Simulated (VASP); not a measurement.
# BH3 in VASP: single point with PBE+D3(BJ)

Aim: the single point of BH3 with PBE+D3(BJ).

Program: VASP 6.6.1. These are calculated values, not measurements. Logs are shortened: lines on timing, memory, paths and dates and some standing lists are left out, and cuts for length are marked.

## 1. The cell of the first run

The cell holds a slab with vacuum, 4 atoms: a = 3.625 Å, b = 3.625 Å, c = 31.844 Å, α = 90.00°, β = 90.00°, γ = 120.00°.

## 2. Single point, PBE+D3(BJ)

INCAR reads:

```
SYSTEM = BH3
PREC     = Accurate       ! precision mode
ENCUT    = 420            ! plane-wave cutoff, eV
EDIFF    = 1E-6           ! SCF threshold, eV
ISMEAR   = 0              ! smearing method
SIGMA    = 0.1            ! smearing width, eV
LREAL    = .FALSE.        ! projectors in reciprocal space
LASPH    = .TRUE.         ! aspherical terms in the spheres
NELM     = 120            ! most SCF steps
ALGO     = Normal         ! electronic algorithm
ISIF     = 2              ! what is computed and relaxed
LWAVE    = .FALSE.        ! write WAVECAR
LCHARG   = .FALSE.        ! write CHGCAR
LDIPOL   = .TRUE.       
IDIPOL   = 3            
DIPOL    = 0.5 0.5 0.660
GGA      = PE             ! functional
IVDW     = 12             ! dispersion correction
NBANDS   = 11             ! bands
GGA_COMPAT= .FALSE.      
NELMDL   = -8
```

KPOINTS reads:

```
Automatic mesh
0
G
  9 9 1
  0 0 0
```

POSCAR reads:

```
BH3
1.0
    3.6248384700      0.0000000000      0.0000000000
   -1.8124192400      3.1392022000      0.0000000000
    0.0000000000      0.0000000000     31.8437323637
B H
1 3
Direct
    0.0000000000      0.0000000000      0.6632071460
    0.6725397270      1.0016427347      0.6592544148
   -0.0016427343      0.6708969913      0.6592544148
    0.3291030087      0.3274602739      0.6592544148
```

Potentials or basis: VASP PAW PBE potentials, release 64 (B, H).

Launch:

```console
$ cat potpaw_PBE.64/B/POTCAR potpaw_PBE.64/H/POTCAR > POTCAR
$ mpirun -np 1 vasp_std > vasp.out
```

OUTCAR:

```text
SYSTEM = BH3
   PREC = Accurate
   ENCUT = 420
   EDIFF = 1E-6
   ISMEAR = 0
   LREAL = .FALSE.
   LASPH = .TRUE.
   NELM = 120
   ISIF = 2
   GGA = PE
   IVDW = 12
   NELMDL = -8
 IVDW          = 12

 ion  position               nearest neighbor table
   1  0.000  0.000  0.663-   2 1.20   4 1.20   3 1.20
   2  0.673  0.002  0.659-   1 1.20
   3  0.998  0.671  0.659-   1 1.20
   4  0.329  0.327  0.659-   1 1.20

  LATTYP: Found a hexagonal cell.
 ALAT       =     3.6248384700
 C/A-ratio  =     8.7848693472

  Lattice vectors:

 A1 = (   3.6248384700,   0.0000000000,   0.0000000000)
 A2 = (  -1.8124192400,   3.1392022000,   0.0000000000)
 A3 = (   0.0000000000,   0.0000000000,  31.8437323637)

Analysis of symmetry for initial positions (statically):
=====================================================================
 Subroutine PRICEL returns:
 Original cell was already a primitive cell.

 Routine SETGRP: Setting up the symmetry group for a
 hexagonal supercell.

 Subroutine GETGRP returns: Found  3 space group operations
 (whereof  3 operations were pure point group operations)
 out of a pool of 24 trial point group operations.

The static configuration has the point symmetry C_3 .

Analysis of symmetry for dynamics (positions and initial velocities):
=====================================================================
 Subroutine PRICEL returns:
 Original cell was already a primitive cell.

 Routine SETGRP: Setting up the symmetry group for a
 hexagonal supercell.

 Subroutine GETGRP returns: Found  3 space group operations
 (whereof  3 operations were pure point group operations)
 out of a pool of 24 trial point group operations.

The dynamic configuration has the point symmetry C_3 .

 Subroutine INISYM returns: Found  3 space group operations
 (whereof  3 operations are pure point group operations),
 and found     1 'primitive' translations

----------------------------------------------------------------------------------------

                                     Primitive cell

  volume of cell :     362.3530

  direct lattice vectors                    reciprocal lattice vectors
     3.624838470  0.000000000  0.000000000     0.275874362  0.159276138  0.000000000
    -1.812419240  3.139202200  0.000000000     0.000000000  0.318552274  0.000000000
     0.000000000  0.000000000 31.843732364     0.000000000  0.000000000  0.031403354

  length of vectors
     3.624838470  3.624838473 31.843732364     0.318552274  0.318552274  0.031403354

  position of ions in fractional coordinates (direct lattice)
     0.000000000  0.000000000  0.663207146
     0.672539727  0.001642735  0.659254415
     0.998357266  0.670896991  0.659254415
     0.329103009  0.327460274  0.659254415

  ion indices of the primitive-cell ions
   primitive index   ion index
                 1           1
                 2           2
                 3           3
                 4           4

----------------------------------------------------------------------------------------

 KPOINTS: Automatic mesh

Automatic generation of k-mesh.
 Grid dimensions read from file:
 generate k-points for:    9    9    1

 Generating k-lattice:

  Cartesian coordinates                     Fractional coordinates (reciprocal lattice)
     0.030652707  0.017697349  0.000000000     0.111111111 -0.000000000  0.000000000
     0.000000000  0.035394697  0.000000000     0.000000000  0.111111111  0.000000000
     0.000000000  0.000000000  0.031403354     0.000000000  0.000000000  1.000000000

  Length of vectors
     0.035394697  0.035394697  0.031403354

  Shift w.r.t. Gamma in fractional coordinates (k-lattice)
     0.000000000  0.000000000  0.000000000

 Subroutine IBZKPT returns following result:
 ===========================================

 Found     15 irreducible k-points:

 Following reciprocal coordinates:
            Coordinates               Weight
  0.000000  0.000000  0.000000      1.000000
  0.111111 -0.000000  0.000000      6.000000
  0.222222 -0.000000  0.000000      6.000000
  0.333333  0.000000  0.000000      6.000000
  0.444444 -0.000000  0.000000      6.000000
  0.111111  0.111111  0.000000      6.000000
  0.222222  0.111111  0.000000      6.000000
 -0.222222  0.333333  0.000000      6.000000
  0.333333  0.111111  0.000000      6.000000
 -0.333333  0.444444  0.000000      6.000000
  0.444444  0.111111  0.000000      6.000000
  0.222222  0.222222  0.000000      6.000000
  0.333333  0.222222  0.000000      6.000000
 -0.333333 -0.444444  0.000000      6.000000
  0.333333  0.333333  0.000000      2.000000
   k-points           NKPTS =     15   k-points in BZ     NKDIM =     15   number of bands    NBANDS=     11
   number of dos      NEDOS =    301   number of ions     NIONS =      4
   total plane-waves  NPLWV = 124416
   dimension x,y,z NGX =    24 NGY =   24 NGZ =  216
   dimension x,y,z NGXF=    48 NGYF=   48 NGZF=  432
   ions per type =               1   3
   NGX,Y,Z   is equivalent  to a cutoff of  11.01, 11.01, 11.28 a.u.
   NGXF,Y,Z  is equivalent  to a cutoff of  22.01, 22.01, 22.55 a.u.
 SYSTEM =  BH3
   PREC   = accura    normal or accurate (medium, high low for compatibility)
   ISTART =      0    job   : 0-new  1-cont  2-samecut
   ICHARG =      2    charge: 1-file 2-atom 10-const
   ISPIN  =      1    spin polarized calculation?
   LNONCOLLINEAR =      F non collinear calculations
   LSORBIT =      F    spin-orbit coupling
   LASPH  =      T    aspherical Exc in radial PAW
   ENCUT  =  420.0 eV  30.87 Ry    5.56 a.u.   6.06  6.06 53.21*2*pi/ulx,y,z
   NELM   =    120;   NELMIN=  2; NELMDL= -8     # of ELM steps
   EDIFF  = 0.1E-05   stopping-criterion for ELM
   LREAL  =      F    real-space projection
   EDIFFG = 0.1E-04   stopping-criterion for IOM
   NSW    =      0    number of steps for IOM
   IBRION =     -1    ionic relax: 0-MD 1-quasi-New 2-CG
   NFREE  =      0    steps in history (QN), initial steepest desc. (CG)
   ISIF   =      2    stress and relaxation
   ISYM   =      2    0-nonsym 1-usesym 2-fastsym
   POTIM  = 0.5000    time-step for ionic-motion
   TEBEG  =    0.0;   TEEND  =   0.0 temperature during run
   PSTRESS=    0.0 pullay stress
   NELECT =       6.0000    total number of electrons
   NUPDOWN=      -1.0000    fix difference up-down
   EMIN   =  10.00;   EMAX   =-10.00  energy-range for DOS
   EFERMI =   0.00;   METHOD = LEGACY
   ISMEAR =     0;   SIGMA  =   0.10  broadening in eV -4-tet -1-fermi 0-gaus
   EFERMI_NEDOS =   21; number of points for ismear=-14 and -15
   IALGO  =     38    algorithm
   IMIX   =      4    mixing-type and parameters
     AMIX     =   0.40;   BMIX     =  1.00
     AMIX_MAG =   1.60;   BMIX_MAG =  1.00
  volume/ion in A,a.u.               =      90.59       611.32
  Fermi-wavevector in a.u.,A,eV,Ry     =   0.417268  0.788521  2.368940  0.174112
  Thomas-Fermi vector in A             =   1.377404
   LORBIT       =      0    0 simple, 1 ext, 2 COOP (PROOUT), +10 PAW based schemes
   GGA     = PE    functional components
   LHFCALC =     F    Hartree Fock is set to
   AEXX    =    0.0000 exact exchange contribution
   IVDW    =    12    specifies the selected vdW correction
   LEPSILON=     F    determine dielectric tensor
   LRPA    =     F    only Hartree local field effects (RPA)
 non-spin polarized calculation
 Gauss-broadening in eV      SIGMA  =   0.10
  energy-cutoff  :      420.00
  volume of cell :      362.35
 maximum number of plane-waves:      7158
   NGX = 13   NGY = 13   NGZ =107

 number of electron       6.0000000 magnetization

 dipolmoment           0.000000      0.000000     -0.039267 electrons x Angstroem

 Free energy of the ion-electron system (eV)
  ---------------------------------------------------
  ext. energy  EPLUGINS =         0.00000000
  ---------------------------------------------------
  free energy    TOTEN  =       -15.31911564 eV

  energy without entropy =      -15.31911564  energy(sigma->0) =      -15.31911564

 E-fermi :  -5.0302     XC(G=0):  -0.9629

 val. band max:       -5.4642796747   @ k =   0.0000   0.0000   0.0000
 cond. band min:      -3.2830318112   @ k =   0.0000   0.0000   0.0000
 fundamental gap:      2.1812478635
 Fermi energy:        -5.0301559476

 k-point     1 :       0.0000    0.0000    0.0000
  band No.  band energies     occupation
      1     -12.9313      2.00000
      2      -5.4643      2.00000
      3      -5.4643      2.00000
      4      -3.2830      0.00000
      5      -0.0436      0.00000
      6       0.2174      0.00000
      7       0.4990      0.00000
      8       0.8804      0.00000
      9       0.8950      0.00000
     10       1.6789      0.00000
     11       1.7885      0.00000

 k-point     2 :       0.1111   -0.0000    0.0000
  band No.  band energies     occupation
      1     -12.7954      2.00000
      2      -5.8081      2.00000
      3      -5.5965      2.00000
      4      -3.1472      0.00000
      5       0.1432      0.00000
      6       0.4037      0.00000
      7       0.6859      0.00000
      8       1.0625      0.00000
      9       1.0816      0.00000
     10       1.8550      0.00000
     11       1.9754      0.00000

 k-point     3 :       0.2222   -0.0000    0.0000
  band No.  band energies     occupation
      1     -12.3979      2.00000
      2      -6.7025      2.00000
      3      -5.8963      2.00000
      4      -2.7627      0.00000
      5       0.7022      0.00000
      6       0.9609      0.00000
      7       1.2447      0.00000
      8       1.6005      0.00000
      9       1.6422      0.00000
     10       2.3711      0.00000
     11       2.5340      0.00000

 k-point     4 :       0.3333    0.0000    0.0000
  band No.  band energies     occupation
      1     -11.7837      2.00000
      2      -7.8331      2.00000
      3      -6.1931      2.00000
      4      -2.2211      0.00000
      5       1.6243      0.00000
      6       1.8811      0.00000
      7       2.1605      0.00000
      8       2.4450      0.00000
      9       2.5715      0.00000
     10       3.1301      0.00000
     11       3.1677      0.00000

 k-point     5 :       0.4444   -0.0000    0.0000
  band No.  band energies     occupation
      1     -11.1366      2.00000
      2      -8.7930      2.00000
      3      -6.3678      2.00000
      4      -1.7625      0.00000
      5       2.6580      0.00000
      6       2.7940      0.00000
      7       3.0496      0.00000
      8       3.2654      0.00000
      9       3.5430      0.00000
     10       3.8912      0.00000
     11       4.0360      0.00000
[... 85 lines left out ...]
 k-point    12 :       0.2222    0.2222    0.0000
  band No.  band energies     occupation
      1     -11.4477      2.00000
      2      -7.8876      2.00000
      3      -6.9821      2.00000
      4      -1.9515      0.00000
      5       2.1704      0.00000
      6       2.4315      0.00000
      7       2.6887      0.00000
      8       2.9285      0.00000
      9       3.1355      0.00000
     10       3.5980      0.00000
     11       4.0176      0.00000

 k-point    13 :       0.3333    0.2222    0.0000
  band No.  band energies     occupation
      1     -10.8820      2.00000
      2      -8.4825      2.00000
      3      -7.4099      2.00000
      4      -1.5817      0.00000
      5       3.1778      0.00000
      6       3.5930      0.00000
      7       3.7559      0.00000
      8       4.0994      0.00000
      9       4.3497      0.00000
     10       4.4701      0.00000
     11       4.5951      0.00000

 k-point    14 :      -0.3333   -0.4444    0.0000
  band No.  band energies     occupation
      1     -10.8820      2.00000
      2      -8.4825      2.00000
      3      -7.4099      2.00000
      4      -1.5818      0.00000
      5       3.1780      0.00000
      6       3.5930      0.00000
      7       3.7558      0.00000
      8       4.0993      0.00000
      9       4.3486      0.00000
     10       4.4695      0.00000
     11       4.5967      0.00000

 k-point    15 :       0.3333    0.3333    0.0000
  band No.  band energies     occupation
      1     -10.6546      2.00000
      2      -8.1803      2.00000
      3      -8.1462      2.00000
      4      -1.4517      0.00000
      5       4.0075      0.00000
      6       4.0144      0.00000
      7       4.8586      0.00000
      8       4.8619      0.00000
      9       4.9212      0.00000
     10       5.1443      0.00000
     11       5.1453      0.00000

------------------------ aborting loop because EDIFF is reached ----------------------------------------

 vacuum level on the upper side and lower side of the slab       (xc-potential included)        -0.313         0.300

 Edisp (eV)   -0.11254

 E8    (eV) :    -0.0304

  FORCE on cell =-STRESS in cart. coord.  units (eV):
  Direction    XX          YY          ZZ          XY          YZ          ZX
  --------------------------------------------------------------------------------------
  -------------------------------------------------------------------------------------
  Total       1.87099     1.87099    -0.33637     0.00000    -0.00000     0.00000
  in kB       8.27275     8.27275    -1.48728     0.00000    -0.00000     0.00000
  external pressure =        5.02 kB  Pullay stress =        0.00 kB

 VOLUME and BASIS-vectors are now :
 -----------------------------------------------------------------------------
  energy-cutoff  :      420.00
  volume of cell :      362.35
      direct lattice vectors                 reciprocal lattice vectors
     3.624838470  0.000000000  0.000000000     0.275874362  0.159276138  0.000000000
    -1.812419240  3.139202200  0.000000000     0.000000000  0.318552274  0.000000000
     0.000000000  0.000000000 31.843732364     0.000000000  0.000000000  0.031403354

 POSITION                                       TOTAL-FORCE (eV/Angst)
 -----------------------------------------------------------------------------------
      0.00000      0.00000     21.11899         0.000000     -0.000000     -1.509455
      2.43487      0.00516     20.99312         0.273014     -0.006302      0.503152
      2.40294      2.10608     20.99312        -0.131050      0.239588      0.503152
      0.59945      1.02796     20.99312        -0.141964     -0.233286      0.503152
 -----------------------------------------------------------------------------------
    total drift:                               -0.000000     -0.000000      0.000017

  FREE ENERGIE OF THE ION-ELECTRON SYSTEM (eV)
  ---------------------------------------------------
  free  energy   TOTEN  =       -15.4316510880 eV

  energy  without entropy=      -15.4316510880  energy(sigma->0) =      -15.43165109

 vacuum level on the upper side and lower side of the slab        -0.041         0.583
```

It took 67 s on 1 thread of Intel Xeon 8481C, shared host; peak memory 0.36 GiB.

What came out:

| Property | Result |
| --- | --- |
| Free energy | -15.4317 eV |
| Largest force | 1.509 eV/Å |
| Band gap on the k mesh | 2.18 eV |
| Dispersion energy per atom | -0.028 eV |

Forces in eV/Å, atoms in the order of the input:
```
B    0.000  0.000 -1.509
H    0.273 -0.006  0.503
H   -0.131  0.240  0.503
H   -0.142 -0.233  0.503
```
